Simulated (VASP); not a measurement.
# YHSe (P-6m2) in VASP: further runs

The runs below take YHSe through single point, with r2SCAN.

Program: VASP 6.6.1. These are calculated values, not measurements. Logs are shortened: lines on timing, memory, paths and dates and some standing lists are left out, and cuts for length are marked.

### 1 The cell of the first run

It takes space group P-6m2 (No. 187, hexagonal). The conventional cell has a = 3.801 Å, b = 3.801 Å, c = 3.942 Å, α = 90.00°, β = 90.00°, γ = 120.00°. Y (site symmetry -6m2) has 3 H at 2.19 Å and 6 Se at 2.95 Å within 3.0 Å. H (site symmetry -6m2) has 3 Y at 2.19 Å and 6 Se at 2.95 Å within 3.0 Å. Se (site symmetry -6m2) has 6 Y at 2.95 Å and 6 H at 2.95 Å and 8 Se at 3.80 to 3.94 Å within 4.0 Å.

### 2 Single point, r2SCAN (in-plane strain -0.01)

POSCAR reads:

```
YHSe
1.0
    3.8005249665      0.0000000000      0.0000000000
   -1.9002624832      3.2913511687      0.0000000000
    0.0000000000      0.0000000000      3.9424082328
Y H Se
1 1 1
Direct
    0.0000000000      0.0000000000      0.0000000000
    0.3333333333      0.6666666667      0.0000000000
    0.6666666667      0.3333333333      0.5000000000
```

INCAR.step1 reads:

```
PREC = Accurate
ENCUT = 550
ISMEAR = 0
SIGMA = 0.01
LREAL = False
LASPH = True
NELM = 120
NBANDS = 16
GGA = PE
ALGO = Normal
EDIFF = 1E-5
LWAVE = True
LCHARG = False
GGA_COMPAT = False
```

INCAR.step2 reads:

```
PREC = Accurate
ENCUT = 550
EDIFF = 1E-6
ISMEAR = 0
SIGMA = 0.01
LREAL = False
LASPH = True
NELM = 120
ALGO = Normal
ISIF = 2
LWAVE = False
LCHARG = False
METAGGA = R2SCAN
LMIXTAU = True
NBANDS = 16
ISTART = 1
GGA_COMPAT = False
```

KPOINTS reads:

```
regular mesh
0
Gamma
  8 8 6
```

Potentials or basis: VASP PAW PBE potentials, release 64 (Y_sv, H, Se).

On the command line:

```console
$ cat potpaw_PBE.64/Y_sv/POTCAR potpaw_PBE.64/H/POTCAR potpaw_PBE.64/Se/POTCAR > POTCAR
$ cp INCAR.step1 INCAR
$ mpirun -np 1 vasp_std > vasp.out
$ cp INCAR.step2 INCAR
$ mpirun -np 1 vasp_std > vasp.out
```

OUTCAR:

```text
PREC = Accurate
   ENCUT = 550
   EDIFF = 1E-6
   ISMEAR = 0
   LREAL = False
   LASPH = True
   NELM = 120
   ISIF = 2
   METAGGA = R2SCAN
   ISTART = 1

 ion  position               nearest neighbor table
   1  0.000  0.000  0.000-   2 2.19   2 2.19   2 2.19   3 2.95   3 2.95   3 2.95   3 2.95   3 2.95
                             3 2.95
   2  0.333  0.667  0.000-   1 2.19   1 2.19   1 2.19
   3  0.667  0.333  0.500-   1 2.95   1 2.95   1 2.95   1 2.95   1 2.95   1 2.95

  LATTYP: Found a hexagonal cell.
 ALAT       =     3.8005249665
 C/A-ratio  =     1.0373325442

  Lattice vectors:

 A1 = (   3.8005249665,   0.0000000000,   0.0000000000)
 A2 = (  -1.9002624832,   3.2913511687,   0.0000000000)
 A3 = (   0.0000000000,   0.0000000000,   3.9424082328)

Analysis of symmetry for initial positions (statically):
=====================================================================
 Subroutine PRICEL returns:
 Original cell was already a primitive cell.

 Routine SETGRP: Setting up the symmetry group for a
 hexagonal supercell.

 Subroutine GETGRP returns: Found 12 space group operations
 (whereof 12 operations were pure point group operations)
 out of a pool of 24 trial point group operations.

The static configuration has the point symmetry D_3h.

Analysis of symmetry for dynamics (positions and initial velocities):
=====================================================================
 Subroutine PRICEL returns:
 Original cell was already a primitive cell.

 Routine SETGRP: Setting up the symmetry group for a
 hexagonal supercell.

 Subroutine GETGRP returns: Found 12 space group operations
 (whereof 12 operations were pure point group operations)
 out of a pool of 24 trial point group operations.

The dynamic configuration has the point symmetry D_3h.

 Subroutine INISYM returns: Found 12 space group operations
 (whereof 12 operations are pure point group operations),
 and found     1 'primitive' translations

----------------------------------------------------------------------------------------

                                     Primitive cell

  volume of cell :      49.3150

  direct lattice vectors                    reciprocal lattice vectors
     3.800524966  0.000000000  0.000000000     0.263121545  0.151913295  0.000000000
    -1.900262483  3.291351169  0.000000000     0.000000000  0.303826589  0.000000000
     0.000000000  0.000000000  3.942408233     0.000000000  0.000000000  0.253652068

  length of vectors
     3.800524966  3.800524966  3.942408233     0.303826589  0.303826589  0.253652068

  position of ions in fractional coordinates (direct lattice)
     0.000000000  0.000000000  0.000000000
     0.333333333  0.666666667  0.000000000
     0.666666667  0.333333333  0.500000000

  ion indices of the primitive-cell ions
   primitive index   ion index
                 1           1
                 2           2
                 3           3

----------------------------------------------------------------------------------------

 KPOINTS: regular mesh

Automatic generation of k-mesh.
 Grid dimensions read from file:
 generate k-points for:    8    8    6

 Generating k-lattice:

  Cartesian coordinates                     Fractional coordinates (reciprocal lattice)
     0.032890193  0.018989162  0.000000000     0.125000000  0.000000000  0.000000000
     0.000000000  0.037978324  0.000000000     0.000000000  0.125000000  0.000000000
     0.000000000  0.000000000  0.042275345     0.000000000  0.000000000  0.166666667

  Length of vectors
     0.037978324  0.037978324  0.042275345

  Shift w.r.t. Gamma in fractional coordinates (k-lattice)
     0.000000000  0.000000000  0.000000000

 Subroutine IBZKPT returns following result:
 ===========================================

 Found     40 irreducible k-points:

 Following reciprocal coordinates:
            Coordinates               Weight
  0.000000  0.000000  0.000000      1.000000
  0.125000 -0.000000  0.000000      6.000000
  0.250000 -0.000000  0.000000      6.000000
  0.375000 -0.000000  0.000000      6.000000
  0.500000 -0.000000  0.000000      3.000000
  0.125000  0.125000  0.000000      6.000000
[... 16 lines left out ...]
  0.250000 -0.000000  0.333333     12.000000
  0.375000 -0.000000  0.333333     12.000000
 [... further k-points ...]
   k-points           NKPTS =     40   k-points in BZ     NKDIM =     40   number of bands    NBANDS=     16
   number of dos      NEDOS =    301   number of ions     NIONS =      3
   total plane-waves  NPLWV =  27000
   dimension x,y,z NGX =    30 NGY =   30 NGZ =   30
   dimension x,y,z NGXF=    60 NGYF=   60 NGZF=   60
   ions per type =               1   1   1
   NGX,Y,Z   is equivalent  to a cutoff of  13.12, 13.12, 12.65 a.u.
   NGXF,Y,Z  is equivalent  to a cutoff of  26.25, 26.25, 25.30 a.u.
 SYSTEM =  unknown system
   PREC   = accura    normal or accurate (medium, high low for compatibility)
   ISTART =      1    job   : 0-new  1-cont  2-samecut
   ICHARG =      0    charge: 1-file 2-atom 10-const
   ISPIN  =      1    spin polarized calculation?
   LNONCOLLINEAR =      F non collinear calculations
   LSORBIT =      F    spin-orbit coupling
   LASPH  =      T    aspherical Exc in radial PAW
   ENCUT  =  550.0 eV  40.42 Ry    6.36 a.u.   7.27  7.27  7.54*2*pi/ulx,y,z
   NELM   =    120;   NELMIN=  2; NELMDL=  0     # of ELM steps
   EDIFF  = 0.1E-05   stopping-criterion for ELM
   LREAL  =      F    real-space projection
   EDIFFG = 0.1E-04   stopping-criterion for IOM
   NSW    =      0    number of steps for IOM
   IBRION =     -1    ionic relax: 0-MD 1-quasi-New 2-CG
   NFREE  =      0    steps in history (QN), initial steepest desc. (CG)
   ISIF   =      2    stress and relaxation
   ISYM   =      2    0-nonsym 1-usesym 2-fastsym
   POTIM  = 0.5000    time-step for ionic-motion
   TEBEG  =    0.0;   TEEND  =   0.0 temperature during run
   PSTRESS=    0.0 pullay stress
   NELECT =      18.0000    total number of electrons
   NUPDOWN=      -1.0000    fix difference up-down
   EMIN   =  10.00;   EMAX   =-10.00  energy-range for DOS
   EFERMI =   0.00;   METHOD = LEGACY
   ISMEAR =     0;   SIGMA  =   0.01  broadening in eV -4-tet -1-fermi 0-gaus
   EFERMI_NEDOS =   21; number of points for ismear=-14 and -15
   IALGO  =     38    algorithm
   IMIX   =      4    mixing-type and parameters
     AMIX     =   0.40;   BMIX     =  1.00
     AMIX_MAG =   1.60;   BMIX_MAG =  1.00
  volume/ion in A,a.u.               =      16.44       110.93
  Fermi-wavevector in a.u.,A,eV,Ry     =   1.169964  2.210912 18.623872  1.368816
  Thomas-Fermi vector in A             =   2.306429
   LORBIT       =      0    0 simple, 1 ext, 2 COOP (PROOUT), +10 PAW based schemes
   METAGGA = R2SCAN    functional components
   LHFCALC =     F    Hartree Fock is set to
   AEXX    =    0.0000 exact exchange contribution
   IVDW    =     0    specifies the selected vdW correction
   LEPSILON=     F    determine dielectric tensor
   LRPA    =     F    only Hartree local field effects (RPA)
 non-spin polarized calculation
 Gauss-broadening in eV      SIGMA  =   0.01
  energy-cutoff  :      550.00
  volume of cell :       49.32
 maximum number of plane-waves:      1479
 NGX is ok and might be reduce to    30
   NGX = 15   NGY = 15   NGZ = 15

 number of electron      18.0000002 magnetization

 Free energy of the ion-electron system (eV)
  ---------------------------------------------------
  ext. energy  EPLUGINS =         0.00000000
  ---------------------------------------------------
  free energy    TOTEN  =       -43.05122781 eV

  energy without entropy =      -43.05122781  energy(sigma->0) =      -43.05122781

 E-fermi :   3.9172     XC(G=0): -10.8079

 val. band max:        3.7110804601   @ k =   0.0000   0.0000   0.5000
 cond. band min:       5.9690566083   @ k =   0.0000   0.0000   0.0000
 fundamental gap:      2.2579761482
 Fermi energy:         3.9172337360

 k-point     1 :       0.0000    0.0000    0.0000
  band No.  band energies     occupation
      1     -39.6316      2.00000
      2     -18.9618      2.00000
      3     -18.8427      2.00000
      4     -18.8427      2.00000
      5      -9.7706      2.00000
      6       0.1206      2.00000
[... 8 lines left out ...]
     15      11.6829      0.00000
     16      13.6556      0.00000

 k-point     2 :       0.1250   -0.0000    0.0000
  band No.  band energies     occupation
      1     -39.6278      2.00000
      2     -18.9546      2.00000
      3     -18.8981      2.00000
      4     -18.8531      2.00000
      5      -9.6336      2.00000
      6      -0.0417      2.00000
[... 8 lines left out ...]
     15      12.1790      0.00000
     16      13.7755      0.00000

 k-point     3 :       0.2500   -0.0000    0.0000
  band No.  band energies     occupation
      1     -39.6187      2.00000
      2     -19.0279      2.00000
      3     -18.9371      2.00000
      4     -18.8779      2.00000
      5      -9.2914      2.00000
      6      -0.6332      2.00000
[... 8 lines left out ...]
     15      12.4087      0.00000
     16      14.1769      0.00000

 k-point     4 :       0.3750   -0.0000    0.0000
  band No.  band energies     occupation
      1     -39.6095      2.00000
      2     -19.1526      2.00000
      3     -18.9195      2.00000
      4     -18.9026      2.00000
      5      -8.9271      2.00000
      6      -1.2724      2.00000
[... 8 lines left out ...]
     15      11.7703      0.00000
     16      14.5961      0.00000

 k-point     5 :       0.5000   -0.0000    0.0000
  band No.  band energies     occupation
      1     -39.6058      2.00000
      2     -19.2029      2.00000
      3     -18.9128      2.00000
      4     -18.9122      2.00000
      5      -8.7676      2.00000
      6      -1.5299      2.00000
[... 8 lines left out ...]
     15      10.8871      0.00000
     16      15.1271      0.00000

 k-point     6 :       0.1250    0.1250    0.0000
  band No.  band energies     occupation
      1     -39.6214      2.00000
      2     -18.9841      2.00000
      3     -18.9422      2.00000
      4     -18.8771      2.00000
      5      -9.3938      2.00000
      6      -0.4189      2.00000
[... 8 lines left out ...]
     15      12.6208      0.00000
     16      13.8701      0.00000

 k-point     7 :       0.2500    0.1250    0.0000
  band No.  band energies     occupation
      1     -39.6122      2.00000
      2     -19.0969      2.00000
      3     -18.9247      2.00000
      4     -18.9160      2.00000
      5      -9.0383      2.00000
      6      -0.9673      2.00000
[... 8 lines left out ...]
     15      12.8676      0.00000
     16      14.0162      0.00000

 k-point     8 :       0.3750    0.1250    0.0000
  band No.  band energies     occupation
      1     -39.6058      2.00000
      2     -19.1735      2.00000
      3     -18.9440      2.00000
      4     -18.9122      2.00000
      5      -8.7719      2.00000
      6      -1.3269      2.00000
[... 8 lines left out ...]
     15      11.6690      0.00000
     16      14.7366      0.00000

 k-point     9 :       0.2500    0.2500    0.0000
  band No.  band energies     occupation
      1     -39.6058      2.00000
      2     -19.1325      2.00000
      3     -18.9869      2.00000
      4     -18.9123      2.00000
      5      -8.7763      2.00000
      6      -1.0581      2.00000
[... 8 lines left out ...]
     15      13.5740      0.00000
     16      13.7625      0.00000
[... 172 lines left out ...]
 k-point    19 :       0.2500    0.2500    0.1667
  band No.  band energies     occupation
      1     -39.6039      2.00000
      2     -19.1216      2.00000
      3     -18.9801      2.00000
      4     -18.9494      2.00000
      5      -8.7695      2.00000
      6      -0.8851      2.00000
[... 8 lines left out ...]
     15      11.8961      0.00000
     16      14.0506      0.00000

 k-point    20 :       0.3750    0.2500    0.1667
  band No.  band energies     occupation
      1     -39.6013      2.00000
      2     -19.1217      2.00000
      3     -19.0225      2.00000
      4     -18.9431      2.00000
      5      -8.6808      2.00000
      6      -0.8189      2.00000
[... 8 lines left out ...]
     15      12.1369      0.00000
     16      13.4082      0.00000

 k-point    21 :       0.0000    0.0000    0.3333
  band No.  band energies     occupation
      1     -39.6256      2.00000
      2     -19.1188      2.00000
      3     -18.8317      2.00000
      4     -18.8317      2.00000
      5      -9.1596      2.00000
      6      -2.0355      2.00000
[... 8 lines left out ...]
     15      11.7095      0.00000
     16      15.2460      0.00000

 k-point    22 :       0.1250   -0.0000    0.3333
  band No.  band energies     occupation
      1     -39.6219      2.00000
      2     -19.1054      2.00000
      3     -18.8818      2.00000
      4     -18.8415      2.00000
      5      -9.1029      2.00000
      6      -1.8107      2.00000
[... 8 lines left out ...]
     15      12.5077      0.00000
     16      13.7554      0.00000

 k-point    23 :       0.2500   -0.0000    0.3333
  band No.  band energies     occupation
      1     -39.6130      2.00000
      2     -19.0737      2.00000
      3     -18.9991      2.00000
      4     -18.8651      2.00000
      5      -8.9642      2.00000
      6      -1.2430      2.00000
[... 8 lines left out ...]
     15      12.1450      0.00000
     16      14.1383      0.00000

 k-point    24 :       0.3750   -0.0000    0.3333
  band No.  band energies     occupation
      1     -39.6040      2.00000
      2     -19.1178      2.00000
      3     -19.0369      2.00000
      4     -18.8885      2.00000
      5      -8.8214      2.00000
      6      -0.7735      2.00000
[... 8 lines left out ...]
     15      11.7429      0.00000
     16      13.5992      0.00000

 [... further k-points ...]
[... 5 lines left out ...]
  --------------------------------------------------------------------------------------
  -------------------------------------------------------------------------------------
  Total        0.6622726      0.6622726     -0.1422586      0.0000000     -0.0000000      0.0000000
  in kB       21.5163193     21.5163193     -4.6217842      0.0000000     -0.0000000      0.0000000
  external PRESSURE =      12.8036181 kB  Pullay stress =       0.0000000 kB

 VOLUME and BASIS-vectors are now :
 -----------------------------------------------------------------------------
  energy-cutoff  :      550.00
  volume of cell :       49.32
      direct lattice vectors                 reciprocal lattice vectors
     3.800524966  0.000000000  0.000000000     0.263121545  0.151913295  0.000000000
    -1.900262483  3.291351169  0.000000000     0.000000000  0.303826589  0.000000000
     0.000000000  0.000000000  3.942408233     0.000000000  0.000000000  0.253652068

 POSITION                                       TOTAL-FORCE (eV/Angst)
 -----------------------------------------------------------------------------------
      0.00000      0.00000      0.00000         0.000000     -0.000000      0.000000
     -0.00000      2.19423      0.00000         0.000000     -0.000000      0.000000
      1.90026      1.09712      1.97120        -0.000000      0.000000      0.000000
 -----------------------------------------------------------------------------------
    total drift:                               -0.000000      0.000000      0.000000

  FREE ENERGIE OF THE ION-ELECTRON SYSTEM (eV)
  ---------------------------------------------------
  free  energy   TOTEN  =       -43.0512278137 eV

  energy  without entropy=      -43.0512278137  energy(sigma->0) =      -43.05122781
```

It took 2.1 min on 1 thread of Intel Xeon 8481C, shared host; peak memory 0.21 GiB.

Results:

```
Free energy            : -43.0512 eV
Pressure               : 1.3 GPa
Band gap on the k mesh : 2.26 eV (least direct gap 2.40 eV)
```

Caveat: the cell differs from its parent crystal (in-plane strain -0.01); the PAW data sets were made with another functional, which shifts forces and pressure a little.

### 3 Single point, r2SCAN (in-plane strain +0.02)

POSCAR reads:

```
YHSe
1.0
    3.9156923897      0.0000000000      0.0000000000
   -1.9578461948      3.3910890829      0.0000000000
    0.0000000000      0.0000000000      3.8718681252
Y H Se
1 1 1
Direct
    0.0000000000      0.0000000000      0.0000000000
    0.3333333333      0.6666666667      0.0000000000
    0.6666666667      0.3333333333      0.5000000000
```

INCAR.step1 reads:

```
SYSTEM = YHSe
PREC = Accurate
ENCUT = 550
ISMEAR = 0
SIGMA = 0.01
LREAL = .False.
LASPH = .True.
NELM = 120
NBANDS = 16
GGA = PE
ALGO = Normal
EDIFF = 1E-5
LWAVE = .True.
LCHARG = .False.
GGA_COMPAT = .False.
```

INCAR.step2 reads:

```
SYSTEM = YHSe
PREC = Accurate
ENCUT = 550
EDIFF = 1E-6
ISMEAR = 0
SIGMA = 0.01
LREAL = .False.
LASPH = .True.
NELM = 120
ALGO = Normal
ISIF = 2
LWAVE = .False.
LCHARG = .True.
METAGGA = R2SCAN
LMIXTAU = .True.
LELF = .True.
LVHAR = .True.
NBANDS = 16
ISTART = 1
GGA_COMPAT = .False.
```

KPOINTS reads:

```
regular mesh
0
Gamma
  8 8 6
  0 0 0
```

Potentials or basis: VASP PAW PBE potentials, release 64 (Y_sv, H, Se).

On the command line:

```console
$ cat potpaw_PBE.64/Y_sv/POTCAR potpaw_PBE.64/H/POTCAR potpaw_PBE.64/Se/POTCAR > POTCAR
$ cp INCAR.step1 INCAR
$ mpirun -np 1 vasp_std > vasp.out
$ cp INCAR.step2 INCAR
$ mpirun -np 1 vasp_std > vasp.out
```

Wall time 2.8 min (1 thread of Intel Xeon 8481C, shared host); peak memory 0.21 GiB.

The run converged. Its results:

* Free energy: -43.0318 eV
* Pressure: -2.3 GPa
* Band gap on the k mesh: 1.74 eV (least direct gap 2.27 eV)

Stress tensor (GPa, compression positive):
```
-3.89  0.00  0.00
 0.00 -3.89  0.00
 0.00  0.00  0.89
```

Levels at points of the mesh, in eV from the valence-band top:
```csv
k point,band 6,band 7,band 8,band 9,band 10,band 11,band 12,band 13
"(0.00, 0.00, 0.00)",-3.36,-1.63,-1.63,-1.53,1.74,4.25,4.25,4.42
"(0.50, 0.00, 0.00)",-5.24,-2.16,-1.96,-1.57,3.20,3.82,4.74,5.05
"(0.00, 0.00, 0.50)",-6.15,-1.27,-1.27,0.00,2.27,2.27,4.06,4.06
"(0.50, 0.00, 0.50)",-3.83,-3.53,-3.17,-2.34,4.10,5.13,5.45,6.35
```

Caveat: the cell differs from its parent crystal (in-plane strain +0.02); the PAW data sets were made with another functional, which shifts forces and pressure a little. A k mesh can miss the band edges.
